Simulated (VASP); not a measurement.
# LaS2 (P4/nmm) in VASP: settings compared

Aim: see how the results for LaS2 move with the level of theory and the settings. Levels: PBEsol+D3(BJ), PBEsol. Tasks: single point.

Everything below comes from runs of VASP 6.6.1. Logs are shortened: lines on timing, memory, paths and dates and some standing lists are left out, and cuts for length are marked.

### Step 1. Starting point

The structure is tetragonal, space group P4/nmm (No. 129). The conventional cell has a = 4.046 Å, b = 4.046 Å, c = 8.318 Å, α = 90.00°, β = 90.00°, γ = 90.00°. La (site symmetry 4mm) is surrounded by 9 S at 2.95 to 3.06 Å. Around S (site symmetry 4mm) lie 5 La at 2.95 to 3.00 Å. S (site symmetry -4m2) is surrounded by 4 S at 2.86 Å and 4 La at 3.06 Å.

The cell comes from a database or a generator and needn't be the stable form of this composition.

### Step 2. Single point, PBEsol+D3(BJ)

INCAR reads:

```
SYSTEM = LaS2
  PREC = Accurate
  ENCUT = 520
  EDIFF = 1E-6
  ISMEAR = -1
  SIGMA = 0.1
  LREAL = .False.
  LASPH = .True.
  NELM = 80
  ALGO = Normal
  ISIF = 2
  LWAVE = .False.
  LCHARG = .False.
  GGA = PS
  IVDW = 12
  NBANDS = 32
```

KPOINTS reads:

```
regular mesh
0
Gamma
  6 6 3
  0 0 0
```

POSCAR reads:

```
LaS2
1.0
    4.0463430000      0.0000000000      0.0000000000
    0.0000000000      4.0463430000      0.0000000000
    0.0000000000      0.0000000000      8.3176780000
La S
2 4
Direct
    0.0000000000      0.5000000000      0.7242330000
    0.5000000000      0.0000000000      0.2757670000
    0.0000000000      0.5000000000      0.3639720000
    0.5000000000      0.0000000000      0.6360280000
    0.0000000000      0.0000000000      0.0000000000
    0.5000000000      0.5000000000      0.0000000000
```

Potentials or basis: VASP PAW PBE potentials, release 64 (La, S).

Launch:

```
$ cat potpaw_PBE.64/La/POTCAR potpaw_PBE.64/S/POTCAR > POTCAR
$ mpirun -np 1 vasp_std > vasp.out
```

OUTCAR:

```text
SYSTEM = LaS2
   PREC = Accurate
   ENCUT = 520
   EDIFF = 1E-6
   ISMEAR = -1
   LREAL = .False.
   LASPH = .True.
   NELM = 80
   ISIF = 2
   GGA = PS
   IVDW = 12
 IVDW          = 12

 ion  position               nearest neighbor table
   1  0.000  0.500  0.724-   4 2.95   4 2.95   4 2.95   4 2.95   3 3.00   5 3.06   6 3.06   6 3.06
                             5 3.06
   2  0.500  0.000  0.276-   3 2.95   3 2.95   3 2.95   3 2.95   4 3.00   6 3.06   6 3.06   5 3.06
                             5 3.06
   3  0.000  0.500  0.364-   2 2.95   2 2.95   2 2.95   2 2.95   1 3.00
   4  0.500  0.000  0.636-   1 2.95   1 2.95   1 2.95   1 2.95   2 3.00
   5  0.000  0.000  0.000-   1 3.06   2 3.06   1 3.06   2 3.06
   6  0.500  0.500  0.000-   1 3.06   2 3.06   2 3.06   1 3.06

  LATTYP: Found a simple tetragonal cell.
 ALAT       =     4.0463430000
 C/A-ratio  =     2.0556037884

  Lattice vectors:

 A1 = (   4.0463430000,   0.0000000000,   0.0000000000)
 A2 = (   0.0000000000,   4.0463430000,   0.0000000000)
 A3 = (   0.0000000000,   0.0000000000,   8.3176780000)

Analysis of symmetry for initial positions (statically):
=====================================================================
 Subroutine PRICEL returns:
 Original cell was already a primitive cell.

 Routine SETGRP: Setting up the symmetry group for a
 simple tetragonal supercell.

 Subroutine GETGRP returns: Found 16 space group operations
 (whereof  8 operations were pure point group operations)
 out of a pool of 16 trial point group operations.

The static configuration has the point symmetry D_2d.
 The point group associated with its full space group is D_4h.

Analysis of symmetry for dynamics (positions and initial velocities):
=====================================================================
 Subroutine PRICEL returns:
 Original cell was already a primitive cell.

 Routine SETGRP: Setting up the symmetry group for a
 simple tetragonal supercell.

 Subroutine GETGRP returns: Found 16 space group operations
 (whereof  8 operations were pure point group operations)
 out of a pool of 16 trial point group operations.

The dynamic configuration has the point symmetry D_2d.
 The point group associated with its full space group is D_4h.

 Subroutine INISYM returns: Found 16 space group operations
 (whereof  8 operations are pure point group operations),
 and found     1 'primitive' translations

----------------------------------------------------------------------------------------

                                     Primitive cell

  volume of cell :     136.1844

  direct lattice vectors                    reciprocal lattice vectors
     4.046343000  0.000000000  0.000000000     0.247136736  0.000000000  0.000000000
     0.000000000  4.046343000  0.000000000     0.000000000  0.247136736  0.000000000
     0.000000000  0.000000000  8.317678000     0.000000000  0.000000000  0.120225861

  length of vectors
     4.046343000  4.046343000  8.317678000     0.247136736  0.247136736  0.120225861

  position of ions in fractional coordinates (direct lattice)
     0.000000000  0.500000000  0.724233000
     0.500000000  0.000000000  0.275767000
     0.000000000  0.500000000  0.363972000
     0.500000000  0.000000000  0.636028000
     0.000000000  0.000000000  0.000000000
     0.500000000  0.500000000  0.000000000

  ion indices of the primitive-cell ions
   primitive index   ion index
                 1           1
                 2           2
                 3           3
                 4           4
                 5           5
                 6           6

----------------------------------------------------------------------------------------

 KPOINTS: regular mesh

Automatic generation of k-mesh.
 Grid dimensions read from file:
 generate k-points for:    6    6    3

 Generating k-lattice:

  Cartesian coordinates                     Fractional coordinates (reciprocal lattice)
     0.041189456  0.000000000  0.000000000     0.166666667  0.000000000  0.000000000
     0.000000000  0.041189456  0.000000000     0.000000000  0.166666667  0.000000000
     0.000000000  0.000000000  0.040075287     0.000000000  0.000000000  0.333333333

  Length of vectors
     0.041189456  0.041189456  0.040075287

  Shift w.r.t. Gamma in fractional coordinates (k-lattice)
     0.000000000  0.000000000  0.000000000

 Subroutine IBZKPT returns following result:
 ===========================================

 Found     20 irreducible k-points:

 Following reciprocal coordinates:
            Coordinates               Weight
  0.000000  0.000000  0.000000      1.000000
  0.166667  0.000000  0.000000      4.000000
  0.333333  0.000000  0.000000      4.000000
  0.500000  0.000000  0.000000      2.000000
  0.166667  0.166667  0.000000      4.000000
  0.333333  0.166667  0.000000      8.000000
[... 12 lines left out ...]
  0.500000  0.333333  0.333333      8.000000
  0.500000  0.500000  0.333333      2.000000
   k-points           NKPTS =     20   k-points in BZ     NKDIM =     20   number of bands    NBANDS=     32
   number of dos      NEDOS =    301   number of ions     NIONS =      6
   total plane-waves  NPLWV =  57600
   dimension x,y,z NGX =    30 NGY =   30 NGZ =   64
   dimension x,y,z NGXF=    60 NGYF=   60 NGZF=  128
   ions per type =               2   4
   NGX,Y,Z   is equivalent  to a cutoff of  12.33, 12.33, 12.79 a.u.
   NGXF,Y,Z  is equivalent  to a cutoff of  24.65, 24.65, 25.58 a.u.
 SYSTEM =  LaS2
   PREC   = accura    normal or accurate (medium, high low for compatibility)
   ISTART =      0    job   : 0-new  1-cont  2-samecut
   ICHARG =      2    charge: 1-file 2-atom 10-const
   ISPIN  =      1    spin polarized calculation?
   LNONCOLLINEAR =      F non collinear calculations
   LSORBIT =      F    spin-orbit coupling
   LASPH  =      T    aspherical Exc in radial PAW
   ENCUT  =  520.0 eV  38.22 Ry    6.18 a.u.   7.52  7.52 15.47*2*pi/ulx,y,z
   NELM   =     80;   NELMIN=  2; NELMDL= -5     # of ELM steps
   EDIFF  = 0.1E-05   stopping-criterion for ELM
   LREAL  =      F    real-space projection
   EDIFFG = 0.1E-04   stopping-criterion for IOM
   NSW    =      0    number of steps for IOM
   IBRION =     -1    ionic relax: 0-MD 1-quasi-New 2-CG
   NFREE  =      0    steps in history (QN), initial steepest desc. (CG)
   ISIF   =      2    stress and relaxation
   ISYM   =      2    0-nonsym 1-usesym 2-fastsym
   POTIM  = 0.5000    time-step for ionic-motion
   TEBEG  =    0.0;   TEEND  =   0.0 temperature during run
   PSTRESS=    0.0 pullay stress
   NELECT =      46.0000    total number of electrons
   NUPDOWN=      -1.0000    fix difference up-down
   EMIN   =  10.00;   EMAX   =-10.00  energy-range for DOS
   EFERMI =   0.00;   METHOD = LEGACY
   ISMEAR =    -1;   SIGMA  =   0.10  broadening in eV -4-tet -1-fermi 0-gaus
   EFERMI_NEDOS =   21; number of points for ismear=-14 and -15
   IALGO  =     38    algorithm
   IMIX   =      4    mixing-type and parameters
     AMIX     =   0.40;   BMIX     =  1.00
     AMIX_MAG =   1.60;   BMIX_MAG =  1.00
  volume/ion in A,a.u.               =      22.70       153.17
  Fermi-wavevector in a.u.,A,eV,Ry     =   1.140123  2.154520 17.685939  1.299880
  Thomas-Fermi vector in A             =   2.276825
   LORBIT       =      0    0 simple, 1 ext, 2 COOP (PROOUT), +10 PAW based schemes
   GGA     = PS    functional components
   LHFCALC =     F    Hartree Fock is set to
   AEXX    =    0.0000 exact exchange contribution
   IVDW    =    12    specifies the selected vdW correction
   LEPSILON=     F    determine dielectric tensor
   LRPA    =     F    only Hartree local field effects (RPA)
 non-spin polarized calculation
  energy-cutoff  :      520.00
  volume of cell :      136.18
 maximum number of plane-waves:      3703
   NGX = 15   NGY = 15   NGZ = 31

 number of electron      45.9999991 magnetization

 Free energy of the ion-electron system (eV)
  ---------------------------------------------------
  ext. energy  EPLUGINS =         0.00000000
  ---------------------------------------------------
  free energy    TOTEN  =       -39.29671237 eV

  energy without entropy =      -39.26648965  energy(sigma->0) =      -39.28160101

 E-fermi :   6.9923     XC(G=0): -10.3135

 val. band max:        6.8520648405   @ k =   0.3333   0.3333   0.3333
 cond. band min:       7.1621200013   @ k =   0.1667   0.0000   0.0000
 fundamental gap:      0.3100551608
 Fermi energy:         6.9923487971

 k-point     1 :       0.0000    0.0000    0.0000
  band No.  band energies     occupation
      1     -25.0993      2.00000
      2     -25.0848      2.00000
      3      -9.5046      2.00000
      4      -8.8424      2.00000
      5      -8.7341      2.00000
      6      -8.7341      2.00000
[... 24 lines left out ...]
     31       9.6486      0.00000
     32       9.6896      0.00000

 k-point     2 :       0.1667    0.0000    0.0000
  band No.  band energies     occupation
      1     -25.0901      2.00000
      2     -25.0775      2.00000
      3      -9.4219      2.00000
      4      -8.9498      2.00000
      5      -8.9302      2.00000
      6      -8.8366      2.00000
[... 24 lines left out ...]
     31       9.6997      0.00000
     32       9.8218      0.00000
[... 593 lines left out ...]
     31       9.7382      0.00000
     32       9.7383      0.00000

 k-point    20 :       0.5000    0.5000    0.3333
  band No.  band energies     occupation
      1     -25.0286      2.00000
      2     -25.0286      2.00000
      3      -9.2176      2.00000
      4      -9.2176      2.00000
      5      -9.1327      2.00000
      6      -9.1327      2.00000
[... 24 lines left out ...]
     31       9.7330      0.00000
     32       9.7330      0.00000

------------------------ aborting loop because EDIFF is reached ----------------------------------------

 Edisp (eV)   -2.26334

 E8    (eV) :    -1.5465

  FORCE on cell =-STRESS in cart. coord.  units (eV):
  Direction    XX          YY          ZZ          XY          YZ          ZX
  --------------------------------------------------------------------------------------
  -------------------------------------------------------------------------------------
  Total      -5.29597    -5.29597    -5.41977     0.00000     0.00000     0.00000
  in kB     -62.30580   -62.30580   -63.76230     0.00000     0.00000     0.00000
  external pressure =      -62.79 kB  Pullay stress =        0.00 kB

 VOLUME and BASIS-vectors are now :
 -----------------------------------------------------------------------------
  energy-cutoff  :      520.00
  volume of cell :      136.18
      direct lattice vectors                 reciprocal lattice vectors
     4.046343000  0.000000000  0.000000000     0.247136736  0.000000000  0.000000000
     0.000000000  4.046343000  0.000000000     0.000000000  0.247136736  0.000000000
     0.000000000  0.000000000  8.317678000     0.000000000  0.000000000  0.120225861

 POSITION                                       TOTAL-FORCE (eV/Angst)
 -----------------------------------------------------------------------------------
      0.00000      2.02317      6.02394         0.000000     -0.000000      0.079859
      2.02317      0.00000      2.29374         0.000000      0.000000     -0.079859
      0.00000      2.02317      3.02740         0.000000     -0.000000     -0.000185
      2.02317      0.00000      5.29028         0.000000     -0.000000      0.000185
      0.00000      0.00000      0.00000         0.000000      0.000000      0.000000
      2.02317      2.02317      0.00000        -0.000000     -0.000000      0.000000
 -----------------------------------------------------------------------------------
    total drift:                                0.000000      0.000000      0.000000

  FREE ENERGIE OF THE ION-ELECTRON SYSTEM (eV)
  ---------------------------------------------------
  free  energy   TOTEN  =       -41.5600531707 eV

  energy  without entropy=      -41.5298304499  energy(sigma->0) =      -41.54494181
```

It took 90 s on 1 thread of Intel Xeon Platinum 8375C at 2.90GHz (Ice Lake), shared host; peak memory 0.29 GiB.

What came out:

```yaml
Free_energy: -41.5601 eV
Pressure: -6.3 GPa
Largest_force: 0.080 eV/Å
Band_gap_on_the_k_mesh: none (metal or under the smearing width)
Dispersion_energy_per_atom: -0.377 eV
```

Forces in eV/Å, atoms in the order of the input:
```
La   0.000  0.000  0.080
La   0.000  0.000 -0.080
S    0.000  0.000  0.000
S    0.000  0.000  0.000
S    0.000  0.000  0.000
S    0.000  0.000  0.000
```

Caveat: three body term missing; the PAW data sets were made with another functional, which shifts forces and pressure a little; pairwise dispersion overbinds metals, which lowers pressure and volume. Spin-orbit coupling is left out, which matters for the levels of La.

### Step 3. Single point, PBEsol

INCAR reads:

```
ALGO = Normal
EDIFF = 1E-6
ENCUT = 520
GGA = PS
ISIF = 2
ISMEAR = -1
LASPH = True
LCHARG = False
LREAL = False
LWAVE = False
NBANDS = 32
NELM = 100
PREC = Accurate
SIGMA = 0.1
```

KPOINTS reads:

```
k-points
0
Gamma
  6 6 3
```

POSCAR is that of step 2.

Potentials or basis: VASP PAW PBE potentials, release 64 (La, S).

Launch:

```
$ cat potpaw_PBE.64/La/POTCAR potpaw_PBE.64/S/POTCAR > POTCAR
$ mpirun -np 1 vasp_std > vasp.out
```

Wall time 98 s (1 thread of Intel Xeon Platinum 8375C at 2.90GHz (Ice Lake), shared host); peak memory 0.27 GiB.

It converged, with:

```
Free energy            : -39.2967 eV
Pressure               : -3.5 GPa
Largest force          : 0.079 eV/Å
Band gap on the k mesh : none (metal or under the smearing width)
```

Forces in eV/Å, atoms in the order of the input:
```
La   0.000  0.000  0.079
La   0.000  0.000 -0.079
S    0.000  0.000  0.006
S    0.000  0.000 -0.006
S    0.000  0.000  0.000
S    0.000  0.000  0.000
```

Stress tensor (GPa, compression positive):
```
-3.49  0.00  0.00
 0.00 -3.49  0.00
 0.00  0.00 -3.68
```

Levels at points of the mesh, in eV from the Fermi level:
| k point | band 21 | band 22 | band 23 | band 24 | band 25 | band 26 |
| --- | --- | --- | --- | --- | --- | --- |
| (0.00, 0.00, 0.00) | -1.29 | -0.48 | 0.19 | 0.81 | 0.81 | 1.89 |
| (0.50, 0.00, 0.00) | -2.18 | -2.18 | -1.68 | -1.68 | 2.44 | 2.44 |
| (0.50, 0.50, 0.00) | -1.53 | -1.53 | 1.70 | 1.70 | 2.34 | 2.34 |

Caveat: the PAW data sets were made with another functional, which shifts forces and pressure a little. The run has no spin-orbit coupling, so splittings on La are missing.
